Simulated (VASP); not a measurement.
# Mesh, vacuum, cutoff and functional for a single sheet of Te2Mo

Aim: find which settings matter for a slab model of a single sheet of Te2Mo, and what they cost.

Main program and level: VASP 6.6.1; PBEsol, no spin polarisation; plane waves and PAW (Te, Mo), in the first sound run; inputs show where later runs differ.

## Step 1: Starting point

The cell holds 3 atoms: 2 Te and 1 Mo. Its edges and angles: a = 3.560 Å, b = 3.560 Å, c = 18.580 Å, α = 90.0°, β = 90.0°, γ = 120.0°. It derives from Te2Mo. 1 sheet cut from a layered arrangement of the crystal. Vacuum lies along c.

As a file:

```xyz
3
Lattice="3.5602 0.0000 0.0000 -1.7801 3.0833 0.0000 0.0000 0.0000 18.5800" Properties=species:S:1:pos:R:3
Te    0.0000    2.0555   11.0800
Te    0.0000    2.0555    7.5000
Mo    0.0000    0.0000    9.2900
```

## Step 2: The base run

The base run sets the number that all others are held against.

Input file INCAR:

```
SYSTEM = Te2Mo
PREC = Normal
ENCUT = 350
EDIFF = 1E-06
NELM = 120
ISMEAR = 0
SIGMA = 0.05
LREAL = .FALSE.
ALGO = Normal
GGA = PS
NBANDS = 15
LORBIT = 11
LWAVE = .FALSE.
LCHARG = .FALSE.
KPAR = 4
IDIPOL = 3
LDIPOL = .TRUE.
DIPOL = 0.5 0.5 0.5
LVHAR = .TRUE.
LVACPOTAV = .TRUE.
NEDOS = 1500
```

Input file POSCAR:

```
Te2Mo
1.0
    3.5602328140      0.0000000000      0.0000000000
   -1.7801164070      3.0832520600      0.0000000000
    0.0000000000      0.0000000000     18.5799740004
Te Mo
2 1
Direct
    0.3333333330      0.6666666670      0.5963395860
    0.3333333330      0.6666666670      0.4036604140
    0.0000000000      0.0000000000      0.5000000000
```

Input file KPOINTS:

```
Automatic mesh
0
Gamma
9 9 1
0 0 0
```

PAW data sets: Te and Mo (PBE family, release 64).

Run with:

```bash
$ mpirun -np 4 vasp_std
```

Output:

```text
[banner, memory and clock lines left out]
running    4 mpi-ranks, on    1 nodes
 distrk:  each k-point on    1 cores,    4 groups
 distr:  one band on    1 cores,    1 groups

 POSCAR found type information on POSCAR TeMo
 POSCAR found :  2 types and       3 ions
|                                                                             |
|               ----> ADVICE to this user running VASP <----                  |
|                                                                             |
|     You enforced a specific xc type in the INCAR file but a different       |
|     [... a line on the potential file left out ...]
|     I HOPE YOU KNOW WHAT YOU ARE DOING!                                     |
|                                                                             |

 LDA part: xc-table for (Slater+PW92), standard interpolation
 POSCAR, INCAR and KPOINTS ok, starting setup
 FFT: planning ... GRIDC
 FFT: planning ... GRID_SOFT
 FFT: planning ... GRID
 WAVECAR not read
 entering main loop
       N       E                     dE             d eps       ncg     rms          rms(c)
DAV:   1     0.890199395863E+02    0.89020E+02   -0.49147E+03   360   0.646E+02
DAV:   2    -0.128251047765E+02   -0.10185E+03   -0.97558E+02   621   0.139E+02
DAV:   3    -0.202523042874E+02   -0.74272E+01   -0.73449E+01   465   0.445E+01
DAV:   4    -0.204154107877E+02   -0.16311E+00   -0.16294E+00   501   0.821E+00
DAV:   5    -0.204184282711E+02   -0.30175E-02   -0.30174E-02   581   0.995E-01    0.159E+01
DAV:   6    -0.199223863068E+02    0.49604E+00   -0.27139E+00   402   0.997E+00    0.636E+00
DAV:   7    -0.198919056248E+02    0.30481E-01   -0.26285E+00   437   0.111E+01    0.522E+00
DAV:   8    -0.196028344860E+02    0.28907E+00   -0.45569E-01   416   0.497E+00    0.136E+00
DAV:   9    -0.195985371749E+02    0.42973E-02   -0.11729E-01   465   0.201E+00    0.590E-01
DAV:  10    -0.195955827196E+02    0.29545E-02   -0.81598E-03   451   0.693E-01    0.195E-01
DAV:  11    -0.195955286090E+02    0.54111E-04   -0.99727E-04   472   0.191E-01    0.221E-01
DAV:  12    -0.195955011997E+02    0.27409E-04   -0.52945E-04   423   0.142E-01    0.490E-02
DAV:  13    -0.195955182677E+02   -0.17068E-04   -0.34532E-04   451   0.910E-02    0.508E-02
DAV:  14    -0.195956029295E+02   -0.84662E-04   -0.29200E-05   395   0.347E-02    0.179E-02
DAV:  15    -0.195956523393E+02   -0.49410E-04   -0.21304E-05   423   0.254E-02    0.242E-02
DAV:  16    -0.195956778733E+02   -0.25534E-04   -0.70623E-06   388   0.139E-02    0.491E-03
DAV:  17    -0.195956917966E+02   -0.13923E-04   -0.37201E-06   407   0.734E-03    0.523E-03
DAV:  18    -0.195957243951E+02   -0.32599E-04   -0.44597E-06   429   0.680E-03    0.662E-03
DAV:  19    -0.195957348200E+02   -0.10425E-04   -0.33130E-07   335   0.304E-03    0.326E-03
DAV:  20    -0.195957523864E+02   -0.17566E-04   -0.15515E-06   326   0.438E-03    0.817E-04
DAV:  21    -0.195957544138E+02   -0.20274E-05   -0.10024E-07   306   0.142E-03    0.644E-04
DAV:  22    -0.195957555302E+02   -0.11165E-05   -0.63785E-08   285   0.770E-04    0.210E-04
DAV:  23    -0.195957556198E+02   -0.89624E-07   -0.67033E-09   334   0.277E-04
|                                                                             |
|           W    W    AA    RRRRR   N    N  II  N    N   GGGG   !!!           |
|           W    W   A  A   R    R  NN   N  II  NN   N  G    G  !!!           |
|           W    W  A    A  R    R  N N  N  II  N N  N  G       !!!           |
|           W WW W  AAAAAA  RRRRR   N  N N  II  N  N N  G  GGG   !            |
|           WW  WW  A    A  R   R   N   NN  II  N   NN  G    G                |
|           W    W  A    A  R    R  N    N  II  N    N   GGGG   !!!           |
|                                                                             |
|     Did not find any points to average over, which means that no vacuum     |
|     field-free region was found. Please increase the size of  your cell     |
|     in the dimension of the dipole correction to obtain accurate            |
|     workfunction values.                                                    |
|                                                                             |

   1 F= -.19595756E+02 E0= -.19595756E+02  d E =-.420941E-11
```

Wall time 13 s (4 MPI ranks of AMD EPYC 7R43, shared host); peak memory 0.54 GiB; 49 s of CPU time.

Lines that name or quote the potential files are left out of all logs, and their timing lines are given in words.

From OUTCAR (step 2):

```text
ion  position               nearest neighbor table
   1  0.333  0.667  0.596-   3 2.73   3 2.73   3 2.73   2 3.58
   2  0.333  0.667  0.404-   3 2.73   3 2.73   3 2.73   1 3.58
   3  0.000  0.000  0.500-   1 2.73   2 2.73   1 2.73   2 2.73   1 2.73   2 2.73

  LATTYP: Found a hexagonal cell.
 ALAT       =     3.5602328140
 C/A-ratio  =     5.2187525286

 Subroutine GETGRP returns: Found 12 space group operations
 (whereof 12 operations were pure point group operations)

The static configuration has the point symmetry D_3h.

 Found     12 irreducible k-points:

   k-points           NKPTS =     12   k-points in BZ     NKDIM =     12   number of bands    NBANDS=     15

   dimension x,y,z NGX =    16 NGY =   16 NGZ =   90
   dimension x,y,z NGXF=    32 NGYF=   32 NGZF=  180

   ENCUT  =  350.0 eV  25.72 Ry    5.07 a.u.   5.43  5.43 28.34*2*pi/ulx,y,z

   NELECT =      18.0000    total number of electrons

 k-points in reciprocal lattice and weights: Automatic mesh
   0.00000000  0.00000000  0.00000000       0.012
   0.11111111  0.00000000  0.00000000       0.074
   0.22222222  0.00000000  0.00000000       0.074
   0.33333333  0.00000000  0.00000000       0.074
   0.44444444  0.00000000  0.00000000       0.074
   0.11111111  0.11111111  0.00000000       0.074
   0.22222222  0.11111111  0.00000000       0.148
   0.33333333  0.11111111  0.00000000       0.148
   0.44444444  0.11111111  0.00000000       0.074
   0.22222222  0.22222222  0.00000000       0.074
   0.33333333  0.22222222  0.00000000       0.148
   0.33333333  0.33333333  0.00000000       0.025

 dipolmoment           0.000000      0.000000      0.000000 electrons x Angstroem

 average (electrostatic) potential at core
       1 -94.5427       2 -94.5427       3 -43.6897

 E-fermi :  -0.5127

 k-point     1 :       0.0000    0.0000    0.0000
  band No.  band energies     occupation
    ...
      5      -2.4243      2.00000
      6      -2.3336      2.00000
      7      -1.6297      2.00000
      8      -1.6297      2.00000
      9      -1.1165      2.00000
     10       2.3700      0.00000
     11       2.3700      0.00000
     12       2.6478      0.00000
     13       2.6478      0.00000
     14       3.6045      0.00000
    ...

 k-point     2 :       0.1111    0.0000    0.0000
  band No.  band energies     occupation
    ...
      5      -2.6846      2.00000
      6      -2.2876      2.00000
      7      -1.8431      2.00000
      8      -1.4624      2.00000
      9      -1.1474      2.00000
     10       1.7671      0.00000
     11       1.8145      0.00000
     12       2.3023      0.00000
     13       2.5071      0.00000
     14       3.8634      0.00000
    ...

 k-point     3 :       0.2222    0.0000    0.0000
  band No.  band energies     occupation
    ...
      5      -3.3825      2.00000
      6      -2.3049      2.00000
      7      -1.9179      2.00000
      8      -1.6721      2.00000
      9      -1.3793      2.00000
     10       0.9223      0.00000
     11       1.4375      0.00000
     12       1.6143      0.00000
     13       2.7521      0.00000
     14       4.3676      0.00000
    ...

  Total       -1.7860266     -1.7860266     -0.8042339      0.0000000     -0.0000000     -0.0000000
  in kB      -14.0302679    -14.0302679     -6.3177209      0.0000000     -0.0000000     -0.0000000
  external PRESSURE =     -11.4594189 kB  Pullay stress =       0.0000000 kB

  energy-cutoff  :      350.00
  volume of cell :      203.95
      direct lattice vectors                 reciprocal lattice vectors
     3.560232814  0.000000000  0.000000000     0.280880508  0.162166437  0.000000000
    -1.780116407  3.083252060  0.000000000     0.000000000  0.324332873  0.000000000
     0.000000000  0.000000000 18.579974000     0.000000000  0.000000000  0.053821389

 POSITION                                       TOTAL-FORCE (eV/Angst)
 -----------------------------------------------------------------------------------
     -0.00000      2.05550     11.07997         0.000000     -0.000000     -0.210336
     -0.00000      2.05550      7.50000        -0.000000      0.000000      0.210336
      0.00000      0.00000      9.28999         0.000000     -0.000000      0.000000
 -----------------------------------------------------------------------------------
    total drift:                                0.000004     -0.000002     -0.000000

  FREE ENERGIE OF THE ION-ELECTRON SYSTEM (eV)
  ---------------------------------------------------
  free  energy   TOTEN  =       -19.5957556198 eV

  energy  without entropy=      -19.5957556198  energy(sigma->0) =      -19.59575562

 vacuum level on the upper side and lower side of the slab         4.271         4.271

 total charge
# of ion       s       p       d       tot
------------------------------------------
    1        1.384   1.971   0.059   3.414
    2        1.384   1.971   0.059   3.414
    3        0.356   0.432   4.359   5.147
--------------------------------------------------
tot          3.124   4.374   4.476  11.974

[... 3 further parts left out ...]
```

This run has no spin polarisation, so a moment on Mo, if there is one, isn't seen. The gap is read on the k-mesh alone, so it is an upper bound where the band edges lie off the mesh. LASPH is off, so gradient terms of the non-spherical density inside the spheres are left out; for open d or f shells this can shift gaps and moments. The PAW data sets were made with PBE, which is usual practice but a small mismatch for other functionals. The data set Mo keeps the semicore shell frozen, which is cheaper and a little less accurate.

This step gave:

```
electronic cycles                                 : 23
electrons                                         : 18
free energy (TOTEN)                               : -19.60 eV
Fermi energy                                      : -0.5127 eV
labelled metallic, from the levels on this mesh   : no
dipole moment                                     : 0, 0, 0 e·Å
vacuum levels                                     : 4.271, 4.271 eV
ionisation potentials of the upper and lower face : 5.001, 5.001 eV
electron affinities of the upper and lower face   : 3.958, 3.958 eV
highest filled level below the vacuum             : 5.001 eV
gap on the k-mesh                                 : 1.043 eV
least direct gap on the k-mesh                    : 1.043 eV
```

Zero at the Fermi level. Planar average of the electrostatic potential against height:

height (Å), planar average of the electrostatic potential (eV) and a bar from the least value:
```
      0.0        4.8 ##############################
      0.5        4.8 ##############################
      1.0        4.8 ##############################
      1.5        4.8 ##############################
      2.0        4.8 ##############################
      2.5        4.8 ##############################
      3.0        4.8 ##############################
      3.5        4.8 ##############################
      4.0        4.8 ##############################
      4.5        4.8 ##############################
      5.0        4.7 ##############################
      5.5        4.5 ##############################
      6.0        3.8 #############################
      6.5        0.9 #########################
      7.0      -10.7 ##########
      7.5      -17.9 
      8.0      -11.6 ########
      8.5       -3.8 ###################
      9.0       -5.3 #################
      9.5       -5.5 ################
     10.0       -3.7 ###################
     10.5       -9.9 ###########
     11.0      -17.8 
     11.5      -12.6 #######
     12.0       -0.3 #######################
     12.5        3.6 ############################
     13.0        4.5 ##############################
     13.5        4.7 ##############################
     14.0        4.8 ##############################
     14.5        4.8 ##############################
     15.0        4.8 ##############################
     15.5        4.8 ##############################
     16.0        4.8 ##############################
     16.5        4.8 ##############################
     17.0        4.8 ##############################
     17.5        4.8 ##############################
     18.0        4.8 ##############################
```

Density of states in the PAW spheres, an atom over height of the layer and energy from the Fermi level.

Ten even steps from '0' (0.00 states/eV) to '9' (1.98 states/eV), each cell a mean:
```
000
000
050
292
252
484
141
141
252
232
343
010
121
232
111
000
000
000
000
000
000
000
```
Columns: height of the layer (Å) from 7.5 to 11.1; rows upwards: energy from the Fermi level (eV) from -7.9 to 0.5.

Force by atom:

| atom | x (eV/Å) | y (eV/Å) | z (eV/Å) | size |
| --- | --- | --- | --- | --- |
| Te1 | 0.000 | 0.000 | -0.210 | 0.210 |
| Te2 | 0.000 | 0.000 | 0.210 | 0.210 |
| Mo3 | 0.000 | 0.000 | 0.000 | 0.000 |

The highest filled level lies 5.00 eV below the vacuum at the upper face.

Only the dipole across the slab is computed (IDIPOL = 3); zeros along the plane are no results.

The map of layer states is cut here 0.5 eV above the Fermi level, so it leaves out the states above that.

## Step 3: Another mesh, mesh points along a 3, k-mesh 3×3×1

The mesh decides how well the Fermi level or the band edge is found.

INCAR, as its differences from that of step 2:

```diff
@@ -14,3 +14,3 @@
 LCHARG = .FALSE.
-KPAR = 4
+NCORE = 4
 IDIPOL = 3
@@ -20,2 +20 @@
 LVACPOTAV = .TRUE.
-NEDOS = 1500
```

POSCAR is that of step 2.

Input file KPOINTS:

```
Automatic mesh
0
Gamma
3 3 1
0 0 0
```

Run with:

```bash
$ mpirun -np 4 vasp_std
```

Output:

```text
[banner, memory and clock lines left out]
running    4 mpi-ranks, on    1 nodes
 distrk:  each k-point on    4 cores,    1 groups
 distr:  one band on    4 cores,    1 groups

 POSCAR found type information on POSCAR TeMo
 POSCAR found :  2 types and       3 ions
 [... a notice as in an earlier step ...]

 LDA part: xc-table for (Slater+PW92), standard interpolation
 POSCAR, INCAR and KPOINTS ok, starting setup
 FFT: planning ... GRIDC
 FFT: planning ... GRID_SOFT
 FFT: planning ... GRID
 WAVECAR not read
 entering main loop
       N       E                     dE             d eps       ncg     rms          rms(c)
DAV:   1     0.783089817004E+02    0.78309E+02   -0.48638E+03    90   0.650E+02
DAV:   2    -0.126166611218E+02   -0.90926E+02   -0.86448E+02   142   0.132E+02
DAV:   3    -0.202455803940E+02   -0.76289E+01   -0.74952E+01   132   0.451E+01
DAV:   4    -0.204603069159E+02   -0.21473E+00   -0.21462E+00   113   0.887E+00
DAV:   5    -0.204639539974E+02   -0.36471E-02   -0.36471E-02   142   0.117E+00    0.156E+01
DAV:   6    -0.200028216853E+02    0.46113E+00   -0.26682E+00   111   0.846E+00    0.607E+00
DAV:   7    -0.200307588098E+02   -0.27937E-01   -0.34328E+00   104   0.986E+00    0.515E+00
DAV:   8    -0.197269091263E+02    0.30385E+00   -0.39423E-01   104   0.504E+00    0.126E+00
DAV:   9    -0.197248046406E+02    0.21045E-02   -0.10958E-01   118   0.178E+00    0.524E-01
DAV:  10    -0.197222888516E+02    0.25158E-02   -0.10358E-02   111   0.643E-01    0.142E-01
DAV:  11    -0.197221871722E+02    0.10168E-03   -0.11896E-03   118   0.212E-01    0.140E-01
DAV:  12    -0.197222480730E+02   -0.60901E-04   -0.39182E-04    97   0.107E-01    0.436E-02
DAV:  13    -0.197222436767E+02    0.43963E-05   -0.37909E-04   118   0.886E-02    0.330E-02
DAV:  14    -0.197223394549E+02   -0.95778E-04   -0.30256E-05    97   0.344E-02    0.670E-03
DAV:  15    -0.197223662429E+02   -0.26788E-04   -0.12680E-05   104   0.168E-02    0.139E-02
DAV:  16    -0.197224029274E+02   -0.36684E-04   -0.77801E-06    90   0.116E-02    0.558E-03
DAV:  17    -0.197224139337E+02   -0.11006E-04   -0.22642E-06   103   0.600E-03    0.342E-03
DAV:  18    -0.197224407865E+02   -0.26853E-04   -0.45592E-06   104   0.904E-03    0.537E-03
DAV:  19    -0.197224582731E+02   -0.17487E-04   -0.12675E-06    88   0.560E-03    0.112E-03
DAV:  20    -0.197224685840E+02   -0.10311E-04   -0.59900E-07    88   0.224E-03    0.879E-04
DAV:  21    -0.197224708888E+02   -0.23047E-05   -0.14131E-07    66   0.115E-03    0.537E-04
DAV:  22    -0.197224717034E+02   -0.81462E-06   -0.41105E-08    66   0.637E-04
 [... a notice as in an earlier step ...]

   1 F= -.19722472E+02 E0= -.19722472E+02  d E =-.138166E-14
```

The job ended after 4.8 s (4 MPI ranks; peak memory 0.32 GiB; 16 s of CPU time).

From OUTCAR (step 3):

```text
The static configuration has the point symmetry D_3h.

 Found      3 irreducible k-points:

   k-points           NKPTS =      3   k-points in BZ     NKDIM =      3   number of bands    NBANDS=     15

   NELECT =      18.0000    total number of electrons

 dipolmoment           0.000000      0.000000     -0.000000 electrons x Angstroem

 E-fermi :  -0.3057

 k-point     1 :       0.0000    0.0000    0.0000
  band No.  band energies     occupation
    ...
      5      -2.2893      2.00000
      6      -2.2893      2.00000
      7      -1.5561      2.00000
      8      -1.5561      2.00000
      9      -1.0807      2.00000
     10       2.3821      0.00000
     11       2.3821      0.00000
     12       2.6793      0.00000
     13       2.6793      0.00000
     14       3.5967      0.00000
    ...

 k-point     2 :       0.3333    0.0000    0.0000
  band No.  band energies     occupation
    ...
      5      -4.1657      2.00000
      6      -2.6898      2.00000
      7      -2.0744      2.00000
      8      -1.5727      2.00000
      9      -1.3710      2.00000
     10       0.8629      0.00000
     11       1.1247      0.00000
     12       2.0020      0.00000
     13       2.9481      0.00000
     14       4.8208      0.00000
    ...

  Total       -1.9064369     -1.9064369     -1.4241345      0.0000000     -0.0000000      0.0000000
  in kB      -14.9761602    -14.9761602    -11.1873975      0.0000000     -0.0000000      0.0000000
  external PRESSURE =     -13.7132393 kB  Pullay stress =       0.0000000 kB

 POSITION                                       TOTAL-FORCE (eV/Angst)
 -----------------------------------------------------------------------------------
     -0.00000      2.05550     11.07997        -0.000000     -0.000000     -0.383530
     -0.00000      2.05550      7.50000        -0.000000      0.000000      0.383530
      0.00000      0.00000      9.28999         0.000000     -0.000000     -0.000000
 -----------------------------------------------------------------------------------
    total drift:                                0.000004     -0.000002     -0.000000

  FREE ENERGIE OF THE ION-ELECTRON SYSTEM (eV)
  ---------------------------------------------------
  free  energy   TOTEN  =       -19.7224717034 eV

  energy  without entropy=      -19.7224717034  energy(sigma->0) =      -19.72247170

 vacuum level on the upper side and lower side of the slab         4.262         4.262

 total charge
# of ion       s       p       d       tot
------------------------------------------
    1        1.386   1.965   0.057   3.407
    2        1.386   1.965   0.057   3.407
    3        0.350   0.418   4.396   5.163
--------------------------------------------------
tot          3.121   4.348   4.510  11.978

[... 6 parts as in an earlier step ...]

[... 3 further parts left out ...]
```

A gap read on the k-mesh alone can miss the band edges.

Numbers from this step:

```yaml
electronic_cycles: 22
free_energy_toten: -19.72 eV
fermi_energy: -0.3057 eV
vacuum_levels: 4.262, 4.262 eV
ionisation_potentials_of_the_upper_and_lower_face: 4.838, 4.838 eV
electron_affinities_of_the_upper_and_lower_face: 3.856, 3.856 eV
highest_filled_level_below_the_vacuum: 4.838 eV
gap_on_the_k_mesh: 0.9819 eV
least_direct_gap_on_the_k_mesh: 0.9819 eV
```

Force by atom:

| atom | x (eV/Å) | y (eV/Å) | z (eV/Å) | size |
| --- | --- | --- | --- | --- |
| Te1 | 0.000 | 0.000 | -0.384 | 0.384 |
| Te2 | 0.000 | 0.000 | 0.384 | 0.384 |
| Mo3 | 0.000 | 0.000 | 0.000 | 0.000 |

Against the base run its depth below the vacuum changes by -0.16 eV and the energy by -42.2 meV an atom.

[end of part 1 of 4]

[Lines on the potential files, build, host, timing and source positions are cut from VASP's logs without a mark.]

[Logs are printed without paths, hosts, clocks, repeated set-up lines and the standing remarks that a program may print on its own settings, such as how far it seeks lower states.]

[Hosts, paths, dates, database ids (printed as entryN), source tags and the programs' standing remarks are cut or masked in the printed files.]

[In band tables of VASP the shares of atoms and orbitals are scaled to a sum of 1 inside the atoms' spheres.]

[Runs that stopped without an error message from VASP are left out.]
